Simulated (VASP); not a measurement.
# Al3O in VASP: notebook

The runs below take Al3O through single point, relaxation of the atoms, with PBE.

Program: VASP 6.6.1. These are calculated values, not measurements. Logs are shortened: lines on timing, memory, paths and dates and some standing lists are left out, and cuts for length are marked.

## Step 1: The cell of the first run

The cell holds a slab with vacuum, 4 atoms: a = 2.857 Å, b = 2.857 Å, c = 19.675 Å, α = 90.00°, β = 90.00°, γ = 90.00°.

## Step 2: Single point, PBE

INCAR reads:

```
ALGO = Normal
DIPOL = 0.5 0.5 0.347
EDIFF = 1E-6
ENCUT = 520
GGA = PE
IDIPOL = 3
ISIF = 2
ISMEAR = 0
LASPH = True
LCHARG = True
LDIPOL = True
LELF = True
LREAL = False
LVACPOTAV = True
LVHAR = True
LWAVE = False
NBANDS = 16
NELM = 60
PREC = Accurate
SIGMA = 0.1
```

KPOINTS reads:

```
k-points
0
Gamma
  9 9 1
```

POSCAR reads:

```
Al3O
1.0
    2.8567582918      0.0000000000      0.0000000000
    0.0000000000      2.8567582918      0.0000000000
    0.0000000000      0.0000000000     19.6746954317
Al O
3 1
Direct
    0.5000000000      0.5000000000      0.2033068321
    0.0000000000      0.0000000000      0.3092728609
    0.5000000000      0.5000000000      0.4154928578
    0.8333333333      0.8333333333      0.4611834084
```

Potentials or basis: VASP PAW PBE potentials, release 64 (Al, O).

The run is started by

```sh
$ cat potpaw_PBE.64/Al/POTCAR potpaw_PBE.64/O/POTCAR > POTCAR
$ mpirun -np 1 vasp_std > vasp.out
```

OUTCAR:

```text
EDIFF = 1E-6
   ENCUT = 520
   GGA = PE
   ISIF = 2
   ISMEAR = 0
   LASPH = True
   LREAL = False
   NELM = 60
   PREC = Accurate

 ion  position               nearest neighbor table
   1  0.500  0.500  0.203-   2 2.90   2 2.90   2 2.90   2 2.90
   2  0.000  0.000  0.309-   1 2.90   1 2.90   1 2.90   1 2.90   3 2.91   3 2.91   3 2.91   3 2.91

   3  0.500  0.500  0.415-   4 1.62   4 2.31   4 2.31   2 2.91   2 2.91   2 2.91   2 2.91
   4  0.833  0.833  0.461-   3 1.62   3 2.31   3 2.31

  LATTYP: Found a simple tetragonal cell.
 ALAT       =     2.8567582918
 C/A-ratio  =     6.8870703861

  Lattice vectors:

 A1 = (   2.8567582918,   0.0000000000,   0.0000000000)
 A2 = (   0.0000000000,   2.8567582918,   0.0000000000)
 A3 = (   0.0000000000,   0.0000000000,  19.6746954317)

Analysis of symmetry for initial positions (statically):
=====================================================================
 Subroutine PRICEL returns:
 Original cell was already a primitive cell.

 Routine SETGRP: Setting up the symmetry group for a
 simple tetragonal supercell.

 Subroutine GETGRP returns: Found  2 space group operations
 (whereof  2 operations were pure point group operations)
 out of a pool of 16 trial point group operations.

The static configuration has the point symmetry C_1h.

Analysis of symmetry for dynamics (positions and initial velocities):
=====================================================================
 Subroutine PRICEL returns:
 Original cell was already a primitive cell.

 Routine SETGRP: Setting up the symmetry group for a
 simple tetragonal supercell.

 Subroutine GETGRP returns: Found  2 space group operations
 (whereof  2 operations were pure point group operations)
 out of a pool of 16 trial point group operations.

The dynamic configuration has the point symmetry C_1h.

 Subroutine INISYM returns: Found  2 space group operations
 (whereof  2 operations are pure point group operations),
 and found     1 'primitive' translations

----------------------------------------------------------------------------------------

                                     Primitive cell

  volume of cell :     160.5665

  direct lattice vectors                    reciprocal lattice vectors
     2.856758292  0.000000000  0.000000000     0.350047116  0.000000000  0.000000000
     0.000000000  2.856758292  0.000000000     0.000000000  0.350047116  0.000000000
     0.000000000  0.000000000 19.674695432     0.000000000  0.000000000  0.050826708

  length of vectors
     2.856758292  2.856758292 19.674695432     0.350047116  0.350047116  0.050826708

  position of ions in fractional coordinates (direct lattice)
     0.500000000  0.500000000  0.203306832
     0.000000000  0.000000000  0.309272861
     0.500000000  0.500000000  0.415492858
     0.833333333  0.833333333  0.461183408

  ion indices of the primitive-cell ions
   primitive index   ion index
                 1           1
                 2           2
                 3           3
                 4           4

----------------------------------------------------------------------------------------

 KPOINTS: k-points

Automatic generation of k-mesh.
 Grid dimensions read from file:
 generate k-points for:    9    9    1

 Generating k-lattice:

  Cartesian coordinates                     Fractional coordinates (reciprocal lattice)
     0.038894124  0.000000000  0.000000000     0.111111111  0.000000000  0.000000000
     0.000000000  0.038894124  0.000000000     0.000000000  0.111111111  0.000000000
     0.000000000  0.000000000  0.050826708     0.000000000  0.000000000  1.000000000

  Length of vectors
     0.038894124  0.038894124  0.050826708

  Shift w.r.t. Gamma in fractional coordinates (k-lattice)
     0.000000000  0.000000000  0.000000000

 Subroutine IBZKPT returns following result:
 ===========================================

 Found     25 irreducible k-points:

 Following reciprocal coordinates:
            Coordinates               Weight
  0.000000  0.000000  0.000000      1.000000
  0.111111  0.000000  0.000000      4.000000
  0.222222  0.000000  0.000000      4.000000
  0.333333  0.000000  0.000000      4.000000
  0.444444  0.000000  0.000000      4.000000
  0.111111  0.111111  0.000000      2.000000
[... 16 lines left out ...]
 -0.333333  0.444444  0.000000      4.000000
  0.444444  0.444444  0.000000      2.000000
   k-points           NKPTS =     25   k-points in BZ     NKDIM =     25   number of bands    NBANDS=     16
   number of dos      NEDOS =    301   number of ions     NIONS =      4
   total plane-waves  NPLWV =  86400
   dimension x,y,z NGX =    24 NGY =   24 NGZ =  150
   dimension x,y,z NGXF=    48 NGYF=   48 NGZF=  300
   ions per type =               3   1
   NGX,Y,Z   is equivalent  to a cutoff of  13.97, 13.97, 12.67 a.u.
   NGXF,Y,Z  is equivalent  to a cutoff of  27.93, 27.93, 25.35 a.u.
 SYSTEM =  unknown system
   PREC   = accura    normal or accurate (medium, high low for compatibility)
   ISTART =      0    job   : 0-new  1-cont  2-samecut
   ICHARG =      2    charge: 1-file 2-atom 10-const
   ISPIN  =      1    spin polarized calculation?
   LNONCOLLINEAR =      F non collinear calculations
   LSORBIT =      F    spin-orbit coupling
   LASPH  =      T    aspherical Exc in radial PAW
   ENCUT  =  520.0 eV  38.22 Ry    6.18 a.u.   5.31  5.31 36.58*2*pi/ulx,y,z
   NELM   =     60;   NELMIN=  2; NELMDL= -5     # of ELM steps
   EDIFF  = 0.1E-05   stopping-criterion for ELM
   LREAL  =      F    real-space projection
   EDIFFG = 0.1E-04   stopping-criterion for IOM
   NSW    =      0    number of steps for IOM
   IBRION =     -1    ionic relax: 0-MD 1-quasi-New 2-CG
   NFREE  =      0    steps in history (QN), initial steepest desc. (CG)
   ISIF   =      2    stress and relaxation
   ISYM   =      2    0-nonsym 1-usesym 2-fastsym
   POTIM  = 0.5000    time-step for ionic-motion
   TEBEG  =    0.0;   TEEND  =   0.0 temperature during run
   PSTRESS=    0.0 pullay stress
   NELECT =      15.0000    total number of electrons
   NUPDOWN=      -1.0000    fix difference up-down
   EMIN   =  10.00;   EMAX   =-10.00  energy-range for DOS
   EFERMI =   0.00;   METHOD = LEGACY
   ISMEAR =     0;   SIGMA  =   0.10  broadening in eV -4-tet -1-fermi 0-gaus
   EFERMI_NEDOS =   21; number of points for ismear=-14 and -15
   IALGO  =     38    algorithm
   IMIX   =      4    mixing-type and parameters
     AMIX     =   0.40;   BMIX     =  1.00
     AMIX_MAG =   1.60;   BMIX_MAG =  1.00
  volume/ion in A,a.u.               =      40.14       270.89
  Fermi-wavevector in a.u.,A,eV,Ry     =   0.742826  1.403737  7.507559  0.551790
  Thomas-Fermi vector in A             =   1.837796
   LORBIT       =      0    0 simple, 1 ext, 2 COOP (PROOUT), +10 PAW based schemes
   GGA     = PE    functional components
   LHFCALC =     F    Hartree Fock is set to
   AEXX    =    0.0000 exact exchange contribution
   IVDW    =     0    specifies the selected vdW correction
   LEPSILON=     F    determine dielectric tensor
   LRPA    =     F    only Hartree local field effects (RPA)
 non-spin polarized calculation
 Gauss-broadening in eV      SIGMA  =   0.10
  energy-cutoff  :      520.00
  volume of cell :      160.57
 maximum number of plane-waves:      4361
 NGX is ok and might be reduce to    24
   NGX = 11   NGY = 11   NGZ = 73

 number of electron      15.0000002 magnetization

 dipolmoment           0.000000      0.000000      0.116621 electrons x Angstroem

 Free energy of the ion-electron system (eV)
  ---------------------------------------------------
  ext. energy  EPLUGINS =         0.00000000
  ---------------------------------------------------
  free energy    TOTEN  =       -18.11811018 eV

  energy without entropy =      -18.11140804  energy(sigma->0) =      -18.11475911

 E-fermi :  -1.0719     XC(G=0):  -4.4553

 val. band max:       -1.1120715637   @ k =   0.3333   0.2222   0.0000
 cond. band min:      -1.0630205562   @ k =  -0.2222   0.3333   0.0000
 fundamental gap:      0.0490510075
 Fermi energy:        -1.0719328299

 k-point     1 :       0.0000    0.0000    0.0000
  band No.  band energies     occupation
      1     -19.7607      2.00000
      2     -11.1768      2.00000
      3      -8.6610      2.00000
      4      -5.3239      2.00000
      5      -3.7193      2.00000
      6      -3.3548      2.00000
[... 8 lines left out ...]
     15       5.9870      0.00000
     16       6.9925      0.00000

 k-point     2 :       0.1111    0.0000    0.0000
  band No.  band energies     occupation
      1     -19.6934      2.00000
      2     -10.9610      2.00000
      3      -8.4707      2.00000
      4      -5.1802      2.00000
      5      -4.1514      2.00000
      6      -3.4273      2.00000
[... 8 lines left out ...]
     15       6.2026      0.00000
     16       6.9288      0.00000

 k-point     3 :       0.2222    0.0000    0.0000
  band No.  band energies     occupation
      1     -19.5161      2.00000
      2     -10.3193      2.00000
      3      -7.9315      2.00000
      4      -5.3008      2.00000
      5      -4.6512      2.00000
      6      -3.3387      2.00000
[... 8 lines left out ...]
     15       6.2481      0.00000
     16       6.9031      0.00000

 k-point     4 :       0.3333    0.0000    0.0000
  band No.  band energies     occupation
      1     -19.3008      2.00000
      2      -9.2798      2.00000
      3      -7.2939      2.00000
      4      -5.9781      2.00000
      5      -4.1983      2.00000
      6      -3.2802      2.00000
[... 8 lines left out ...]
     15       7.1589      0.00000
     16       7.4584      0.00000

 k-point     5 :       0.4444    0.0000    0.0000
  band No.  band energies     occupation
      1     -19.1512      2.00000
      2      -8.0712      2.00000
      3      -7.1374      2.00000
      4      -5.8360      2.00000
      5      -5.0997      2.00000
      6      -3.7638      2.00000
[... 8 lines left out ...]
     15       8.0426      0.00000
     16       8.2981      0.00000

 k-point     6 :       0.1111    0.1111    0.0000
  band No.  band energies     occupation
      1     -19.6275      2.00000
      2     -10.7451      2.00000
      3      -8.2785      2.00000
      4      -5.0408      2.00000
      5      -4.2202      2.00000
      6      -3.7736      2.00000
[... 8 lines left out ...]
     15       5.9762      0.00000
     16       6.6211      0.00000
[... 267 lines left out ...]
 k-point    21 :      -0.3333    0.3333    0.0000
  band No.  band energies     occupation
      1     -18.9150      2.00000
      2      -7.4991      2.00000
      3      -6.1647      2.00000
      4      -5.4572      2.00000
      5      -4.6842      2.00000
      6      -3.2396      2.00000
[... 8 lines left out ...]
     15       5.6033      0.00000
     16       6.0381      0.00000

 k-point    22 :       0.4444    0.3333    0.0000
  band No.  band energies     occupation
      1     -18.7918      2.00000
      2      -6.6148      2.00000
      3      -5.8351      2.00000
      4      -5.3169      2.00000
      5      -4.2638      2.00000
      6      -3.6158      2.00000
[... 8 lines left out ...]
     15       4.6669      0.00000
     16       6.2315      0.00000

 k-point    23 :      -0.3333    0.4444    0.0000
  band No.  band energies     occupation
      1     -18.7917      2.00000
      2      -6.7168      2.00000
      3      -5.7512      2.00000
      4      -5.2661      2.00000
      5      -4.3319      2.00000
      6      -3.5633      2.00000
[... 8 lines left out ...]
     15       5.0395      0.00000
     16       5.8450      0.00000

 k-point    24 :       0.4444    0.4444    0.0000
  band No.  band energies     occupation
      1     -18.6773      2.00000
      2      -6.0967      2.00000
      3      -6.0577      2.00000
      4      -4.4740      2.00000
      5      -3.6784      2.00000
      6      -2.7863      2.00000
[... 8 lines left out ...]
     15       3.8792      0.00000
     16       5.4648      0.00000

 [... further k-points ...]
[... 5 lines left out ...]
  --------------------------------------------------------------------------------------
  -------------------------------------------------------------------------------------
  Total       -1.2963561     -1.2963561      1.1487834      4.0801554      1.8774221      1.8774221
  in kB      -12.9354011    -12.9354011     11.4628794     40.7129221     18.7334384     18.7334381
  external PRESSURE =      -4.8026409 kB  Pullay stress =       0.0000000 kB

 VOLUME and BASIS-vectors are now :
 -----------------------------------------------------------------------------
  energy-cutoff  :      520.00
  volume of cell :      160.57
      direct lattice vectors                 reciprocal lattice vectors
     2.856758292  0.000000000  0.000000000     0.350047116  0.000000000  0.000000000
     0.000000000  2.856758292  0.000000000     0.000000000  0.350047116  0.000000000
     0.000000000  0.000000000 19.674695432     0.000000000  0.000000000  0.050826708

 POSITION                                       TOTAL-FORCE (eV/Angst)
 -----------------------------------------------------------------------------------
      1.42838      1.42838      4.00000         0.027344      0.027344     -0.188815
      0.00000      0.00000      6.08485         0.157373      0.157373     -0.158222
      1.42838      1.42838      8.17470        -2.766200     -2.766200      0.295724
      2.38063      2.38063      9.07364         2.581484      2.581484      0.051313
 -----------------------------------------------------------------------------------
    total drift:                               -0.000189     -0.000189     -0.000195

  FREE ENERGIE OF THE ION-ELECTRON SYSTEM (eV)
  ---------------------------------------------------
  free  energy   TOTEN  =       -18.1181101834 eV

  energy  without entropy=      -18.1114080409  energy(sigma->0) =      -18.11475911

 vacuum level on the upper side and lower side of the slab         5.851         3.265
```

Wall time 93 s (1 thread of Intel Xeon 6975P-C, shared host); peak memory 0.29 GiB.

What came out:

```
Free energy   : -18.1181 eV
Largest force : 3.923 eV/Å
```

Forces in eV/Å, atoms in the order of the input:
```
Al   0.027  0.027 -0.189
Al   0.157  0.157 -0.158
Al  -2.766 -2.766  0.296
O    2.581  2.581  0.051
```

Levels at points of the mesh, in eV from the Fermi level:
```tsv
k point	band 3	band 4	band 5	band 6	band 7	band 8	band 9	band 10	band 11	band 12
(0.00, 0.00, 0.00)	-7.59	-4.25	-2.65	-2.28	-1.77	1.18	3.52	4.95	6.21	6.33
```

Caveat: an odd number of electrons without spin polarisation forces a metal; a magnetic or distorted state may lie lower.

## Step 3: Single point, PBE

INCAR reads:

```
SYSTEM = Al3O
ALGO = Normal
DIPOL = 0.5 0.5 0.355
EDIFF = 1E-6
ENCUT = 520
GGA = PE
IDIPOL = 3
ISIF = 2
ISMEAR = 0
LASPH = .TRUE.
LCHARG = .FALSE.
LDIPOL = .TRUE.
LREAL = .FALSE.
LWAVE = .FALSE.
NBANDS = 16
NELM = 60
PREC = Accurate
SIGMA = 0.1
```

KPOINTS reads:

```
k-points
0
G
  9 9 1
  0 0 0
```

POSCAR: that of step 2 with these lines changed.

```diff
@@ -11,2 +11,2 @@
     0.5000000000      0.5000000000      0.4154928578
-    0.8333333333      0.8333333333      0.4611834084
+    0.6666666667      0.6666666667      0.4918480346
```

Potentials or basis: VASP PAW PBE potentials, release 64 (Al, O).

The run is started by

```sh
$ cat potpaw_PBE.64/Al/POTCAR potpaw_PBE.64/O/POTCAR > POTCAR
$ mpirun -np 1 vasp_std > vasp.out
```

Wall time 1.8 min (1 thread of Intel Xeon 6975P-C, shared host); peak memory 0.29 GiB.

It converged, with:

```
Free energy   : -16.1383 eV
Largest force : 1.621 eV/Å
```

Forces in eV/Å, atoms in the order of the input:
```
Al   0.004  0.004 -0.119
Al   0.075  0.075  0.183
Al  -1.141 -1.141 -0.153
O    1.062  1.062  0.089
```

Levels at points of the mesh, in eV from the Fermi level:
```csv
k point,band 4,band 5,band 6,band 7,band 8,band 9,band 10,band 11,band 12,band 13
"(0.00, 0.00, 0.00)",-4.20,-1.92,-0.08,-0.03,0.95,3.70,5.30,6.24,6.51,6.55
```

Caveat: an odd number of electrons without spin polarisation forces a metal; a magnetic or distorted state may lie lower.

(Continued in part 2 of 2.)
